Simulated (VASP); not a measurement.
# Lattice of SnPt, functional by functional, part 2 of 2

How much does the relaxed cell of SnPt depend on the functional? The starting structure is a measured crystal structure from the Crystallography Open Database. The first relaxation on each setting starts from this cell expanded by 3 % in volume.

VASP 6.6.1.

Results so far: PBEsol 20.03 Å³ an atom; LDA 19.66 Å³ an atom; PBE 20.89 Å³ an atom.

## Step 5: Relaxation with PBEsol + D3(BJ)

Level of this step: PBEsol with D3(BJ); plane waves and PAW (Pt, Sn_d) (VASP).

D3 with Becke-Johnson damping keeps a finite attraction at short range. This run starts from the cell of an earlier relaxation, which isn't shown; the restart sets up the plane waves anew.

INCAR reads:

```
SYSTEM = SnPt
PREC = Accurate
ENCUT = 450
EDIFF = 1E-06
NELM = 100
ISMEAR = 1
SIGMA = 0.15
LREAL = .FALSE.
ALGO = Normal
GGA = PS
IVDW = 12
NBANDS = 30
LASPH = .TRUE.
LORBIT = 11
LWAVE = .FALSE.
LCHARG = .FALSE.
KPAR = 8
IBRION = 2
NSW = 50
ISIF = 3
EDIFFG = -0.006
```

POSCAR reads:

```
SnPt
1.0
    4.0781188668      0.0000000000      0.0000000000
   -2.0390594334      3.5317545384      0.0000000000
    0.0000000000      0.0000000000      5.3998669923
Pt Sn
2 2
Direct
    0.0000000000      0.0000000000      0.5000000000
    0.0000000000      0.0000000000      0.0000000000
    0.6666666667      0.3333333333      0.7500000000
    0.3333333333      0.6666666667      0.2500000000
```

KPOINTS reads:

```
Automatic mesh
0
Gamma
12 12 8
0 0 0
```

Potentials, in the order of the species: Pt and Sn_d (PBE family, release 64).

Command:

```sh
> mpirun -np 8 vasp_std
```

The log of the run:

```text
[banner, memory and clock lines left out]
running    8 mpi-ranks, on    1 nodes
[...]
[... a notice as in an earlier step ...]

 [... a notice as in an earlier step ...]

 LDA part: xc-table for (Slater+PW92), standard interpolation
 POSCAR, INCAR and KPOINTS ok, starting setup
[...]
entering main loop
       N       E                     dE             d eps       ncg     rms          rms(c)
DAV:   1     0.461981479799E+03    0.46198E+03   -0.21322E+04  5982   0.218E+03
DAV:   2     0.322107866595E+02   -0.42977E+03   -0.41161E+03  5828   0.567E+02
DAV:   3    -0.233795885848E+02   -0.55590E+02   -0.52768E+02  6550   0.168E+02
DAV:   4    -0.255407854746E+02   -0.21612E+01   -0.21440E+01  6530   0.360E+01
[...]
DAV:  10    -0.247584583116E+02    0.76511E-04   -0.81435E-04  7288   0.311E-01    0.445E-02
DAV:  11    -0.247584547313E+02    0.35803E-05   -0.39832E-05  6304   0.635E-02    0.192E-02
DAV:  12    -0.247584555892E+02   -0.85795E-06   -0.51221E-06  6354   0.237E-02
   1 F= -.27011427E+02 E0= -.27011338E+02  d E =-.270114E+02
[...]
reached required accuracy - stopping structural energy minimisation
```

Wall time 16 s (8 MPI ranks of AMD EPYC 7R43, shared host); peak memory 2.1 GiB.

Parts of OUTCAR (step 5):

```text
 Edisp (eV)   -2.25297

  Total       0.00146     0.00146    -0.00249     0.00000     0.00000     0.00000
  in kB       0.03002     0.03002    -0.05133     0.00000     0.00000     0.00000
  external pressure =        0.00 kB  Pullay stress =        0.00 kB

 POSITION                                       TOTAL-FORCE (eV/Angst)
 -----------------------------------------------------------------------------------
      0.00000      0.00000      2.69993         0.000000      0.000000      0.000000
      0.00000      0.00000      0.00000         0.000000      0.000000      0.000000
      2.03906      1.17725      4.04990         0.000000     -0.000000      0.000000
     -0.00000      2.35450      1.34997        -0.000000      0.000000      0.000000
 -----------------------------------------------------------------------------------
    total drift:                                0.000000     -0.000000     -0.000000

  FREE ENERGIE OF THE ION-ELECTRON SYSTEM (eV)
  ---------------------------------------------------
  free  energy   TOTEN  =       -27.0114266908 eV

  energy  without entropy=      -27.0111604434  energy(sigma->0) =      -27.01133794

[... 2 parts as in an earlier step ...]

[... 2 further parts left out ...]
[key lines of the parts left out:]
E-fermi :  10.1138
```

With PBEsol + D3(BJ) the relaxed cell holds 19.443 Å³ an atom, -1.87 % against the measured cell, with a = 4.078 Å and c = 5.400 Å. That is -2.92 % from PBEsol.

## Step 6: Relaxation with r2SCAN

r2SCAN adds the kinetic-energy density, costs more than a GGA and is run with LASPH.

INCAR, as its differences from that of step 5:

```diff
@@ -9,6 +9,5 @@
 ALGO = Normal
-GGA = PS
-IVDW = 12
+METAGGA = R2SCAN
+LASPH = .TRUE.
 NBANDS = 30
-LASPH = .TRUE.
 LORBIT = 11
```

POSCAR reads:

```
SnPt
1.0
    4.1420105619      0.0000000000      0.0000000000
   -2.0710052809      3.5870863694      0.0000000000
    0.0000000000      0.0000000000      5.4943698400
Pt Sn
2 2
Direct
    0.0000000000      0.0000000000      0.5000000000
    0.0000000000      0.0000000000      0.0000000000
    0.6666666667      0.3333333333      0.7500000000
    0.3333333333      0.6666666667      0.2500000000
```

KPOINTS is that of step 5.

Command:

```sh
> mpirun -np 8 vasp_std
```

The log of the run:

```text
[banner, memory and clock lines left out]
running    8 mpi-ranks, on    1 nodes
[...]
[... a notice as in an earlier step ...]

 [... a notice as in an earlier step ...]

 LDA part: xc-table for (None), standard interpolation
 POSCAR, INCAR and KPOINTS ok, starting setup
[...]
entering main loop
       N       E                     dE             d eps       ncg     rms          rms(c)
DAV:   1     0.336284561826E+03    0.33628E+03   -0.21911E+04  5948   0.222E+03
DAV:   2    -0.104399269042E+03   -0.44068E+03   -0.42145E+03  5908   0.589E+02
DAV:   3    -0.163416939169E+03   -0.59018E+02   -0.56011E+02  6414   0.175E+02
DAV:   4    -0.165762894054E+03   -0.23460E+01   -0.23333E+01  6608   0.380E+01
[...]
DAV:  12    -0.154923130874E+03    0.25873E-04   -0.54134E-05  6252   0.567E-02    0.781E-03
DAV:  13    -0.154923129620E+03    0.12536E-05   -0.66035E-06  5770   0.173E-02    0.163E-03
DAV:  14    -0.154923129596E+03    0.24043E-07   -0.18575E-07  3132   0.371E-03
   1 F= -.15492313E+03 E0= -.15492307E+03  d E =-.154923E+03
[... from here on, the cycles between the ionic steps are left out ...]
   2 F= -.15492225E+03 E0= -.15492222E+03  d E =0.875316E-03
   3 F= -.15492385E+03 E0= -.15492381E+03  d E =-.721695E-03
   4 F= -.15492385E+03 E0= -.15492381E+03  d E =-.722200E-03
   5 F= -.15492366E+03 E0= -.15492361E+03  d E =-.535117E-03
   6 F= -.15492385E+03 E0= -.15492380E+03  d E =-.721036E-03
   7 F= -.15492392E+03 E0= -.15492389E+03  d E =-.663627E-04
 trial-energy change:   -0.000066  1 .order   -0.000069   -0.000138   -0.000001
 step:   0.8839(harm=  0.8839)  dis= 0.00000  next Energy=  -154.923920 (dE=-0.694E-04)
 reached required accuracy - stopping structural energy minimisation
```

Elapsed: 5.3 min, on 8 MPI ranks; peak memory 2.5 GiB; 42 min of CPU time.

Parts of OUTCAR (step 6):

```text
  Total       -0.0003422     -0.0003422     -0.0019027     -0.0000000     -0.0000000      0.0000000
  in kB       -0.0067384     -0.0067384     -0.0374613     -0.0000000     -0.0000000      0.0000000
  external PRESSURE =      -0.0169794 kB  Pullay stress =       0.0000000 kB

 POSITION                                       TOTAL-FORCE (eV/Angst)
 -----------------------------------------------------------------------------------
     -0.00000      0.00000      2.73886        -0.000000      0.000000     -0.000000
      0.00000      0.00000      0.00000        -0.000000      0.000000     -0.000000
      2.07085      1.19561      4.10829        -0.000000     -0.000000      0.000000
     -0.00000      2.39121      1.36943         0.000000      0.000000      0.000000
 -----------------------------------------------------------------------------------
    total drift:                               -0.000000      0.000000     -0.000000

  FREE ENERGIE OF THE ION-ELECTRON SYSTEM (eV)
  ---------------------------------------------------
  free  energy   TOTEN  =      -154.9239169953 eV

  energy  without entropy=     -154.9238307958  energy(sigma->0) =     -154.92388826

[... 2 parts as in an earlier step ...]

[... 2 further parts left out ...]
[key lines of the parts left out:]
E-fermi :   9.4892
```

With r2SCAN the relaxed cell holds 20.344 Å³ an atom, +2.67 % against the measured cell, with a = 4.142 Å and c = 5.478 Å. That is +1.58 % from PBEsol.

## Step 7: Relaxation with r2SCAN + rVV10

rVV10 adds a nonlocal correlation energy for dispersion.

INCAR, as its differences from that of step 6:

```diff
@@ -10,2 +10,6 @@
 METAGGA = R2SCAN
+LUSE_VDW = .TRUE.
+IVDW_NL = 2
+BPARAM = 11.95
+CPARAM = 0.0093
 LASPH = .TRUE.
```

POSCAR is that of step 6.

KPOINTS is that of step 6.

Command:

```sh
> mpirun -np 8 vasp_std
```

The log of the run:

```text
[banner, memory and clock lines left out]
running    8 mpi-ranks, on    1 nodes
[...]
[... a notice as in an earlier step ...]

|                                                                             |
|               ----> ADVICE to this user running VASP <----                  |
|                                                                             |
|     You have switched on vdW-DFT.                                           |
|     This routine was written and supplied by Jiri Klimes. We recommend      |
|     that you carefully read and cite the following publications:            |
|       J. Klimes, D.R. Bowler, A. Michelides                                 |
|          J. Phys.: Cond Matt. 22 022201 (2010)                              |
|       J. Klimes, D.R. Bowler, A. Michelides                                 |
|          Phys. Rev. B. 83, 195131 (2011)                                    |
|     and references therein.                                                 |
[...]
Total rVV10 correction in eV:      1.0548418    53.9364348
Total rVV10 correction in eV:      1.0548418    53.9364348
Total rVV10 correction in eV:      1.0548418    53.9364348
DAV:   9    -0.153865350031E+03    0.20316E-06   -0.80728E-07  3088   0.706E-03
Total rVV10 correction in eV:      1.0548470    53.9364348
Total rVV10 correction in eV:      1.0548470    53.9364348
Total rVV10 correction in eV:      1.0548470    53.9364348
Total rVV10 correction in eV:      1.0548470    53.9364348
Total rVV10 correction in eV:      1.0548470    53.9364348
Total rVV10 correction in eV:      1.0548470    53.9364348
Total rVV10 correction in eV:      1.0548470    53.9364348
Total rVV10 correction in eV:      1.0548470    53.9364348
Total rVV10 correction in eV:      1.0548441    53.9364348
Total rVV10 correction in eV:      1.0548441    53.9364348
Total rVV10 correction in eV:      1.0548441    53.9364348
Total rVV10 correction in eV:      1.0548441    53.9364348
Total rVV10 correction in eV:      1.0548441    53.9364348
Total rVV10 correction in eV:      1.0548441    53.9364348
Total rVV10 correction in eV:      1.0548441    53.9364348
Total rVV10 correction in eV:      1.0548441    53.9364348
   3 F= -.15386535E+03 E0= -.15386527E+03  d E =-.584389E-02
[...]
reached required accuracy - stopping structural energy minimisation
```

Wall time 4.5 min (8 MPI ranks); peak memory 3.4 GiB.

From OUTCAR (step 7):

```text
  Total        0.0091371      0.0091371     -0.0059959      0.0000000     -0.0000000      0.0000000
  in kB        0.1815228      0.1815228     -0.1191179      0.0000000     -0.0000000      0.0000000
  external PRESSURE =       0.0813092 kB  Pullay stress =       0.0000000 kB

 POSITION                                       TOTAL-FORCE (eV/Angst)
 -----------------------------------------------------------------------------------
     -2.06355      3.57418      2.73361         0.000000     -0.000000     -0.000000
     -2.06355      3.57418      0.00000         0.000000     -0.000000     -0.000000
      2.06355      1.19139      4.10041         0.000000      0.000000     -0.000000
     -0.00000      2.38279      1.36680        -0.000000     -0.000000      0.000000
 -----------------------------------------------------------------------------------
    total drift:                               -0.000000      0.000000     -0.000000

  FREE ENERGIE OF THE ION-ELECTRON SYSTEM (eV)
  ---------------------------------------------------
  free  energy   TOTEN  =      -153.8653500305 eV

  energy  without entropy=     -153.8651225400  energy(sigma->0) =     -153.86527420

[... 2 parts as in an earlier step ...]

[... 2 further parts left out ...]
[key lines of the parts left out:]
E-fermi :   9.6045
```

With r2SCAN + rVV10 the relaxed cell holds 20.162 Å³ an atom, +1.75 % against the measured cell, with a = 4.127 Å and c = 5.467 Å. That is +0.67 % from PBEsol.

## Step 8: All runs side by side

```
          level  volume (Å³/atom)  against the measured cell (%)   a (Å)   c (Å)  pressure left (GPa)  core minutes
         PBEsol            20.027                           1.08  4.1247  5.4371                  0.0          13.2
            LDA            19.657                          -0.79  4.0961  5.4114                 0.01          8.77
            PBE            20.885                           5.41  4.1848  5.5084                -0.02          10.0
PBEsol + D3(BJ)            19.443                          -1.87  4.0781  5.3999                  0.0          10.5
         r2SCAN            20.344                           2.67  4.1417  5.4777                  0.0          42.7
 r2SCAN + rVV10            20.162                           1.75  4.1271  5.4672                 0.01          36.0
```

Core minutes are wall time times ranks, summed over the relaxations behind a row (those for a bulk modulus apart), on shared hosts.

## Step 9: Results

```json
{
  "volume, PBEsol": "20.03 Å³/atom",
  "volume, LDA": "19.66 Å³/atom",
  "volume, PBE": "20.89 Å³/atom",
  "volume, PBEsol + D3(BJ)": "19.44 Å³/atom",
  "volume, r2SCAN": "20.34 Å³/atom",
  "volume, r2SCAN + rVV10": "20.16 Å³/atom"
}
```

Across 6 levels the volume of SnPt spans 7.4 %, from 19.44 Å³ an atom (PBEsol + D3(BJ)) to 20.89 Å³ (PBE). Against the measured volume of the starting structure, LDA comes nearest (-0.8 %) and PBE lies farthest (+5.4 %). The measured cell holds zero-point expansion and, unless it was taken cold, thermal expansion, which the runs lack, so small differences decide nothing. Adding D3(BJ) to PBEsol changes the volume by -2.9 %. Adding rVV10 to r2SCAN changes the volume by -0.9 %. Spin-orbit coupling is left out of all runs, which can matter with elements this heavy. All runs keep the symmetry of the start, so they can't find a distortion of lower symmetry. Further runs on this material are not shown.

[Lines on the potential files, build, host, timing and source positions are cut from VASP's logs without a mark.]

[Logs are printed without paths, hosts, clocks, repeated set-up lines and the standing remarks that a program may print on its own settings, such as how far it seeks lower states.]

[Hosts, paths, dates, database ids (printed as entryN), source tags and the programs' standing remarks are cut or masked in the printed files.]
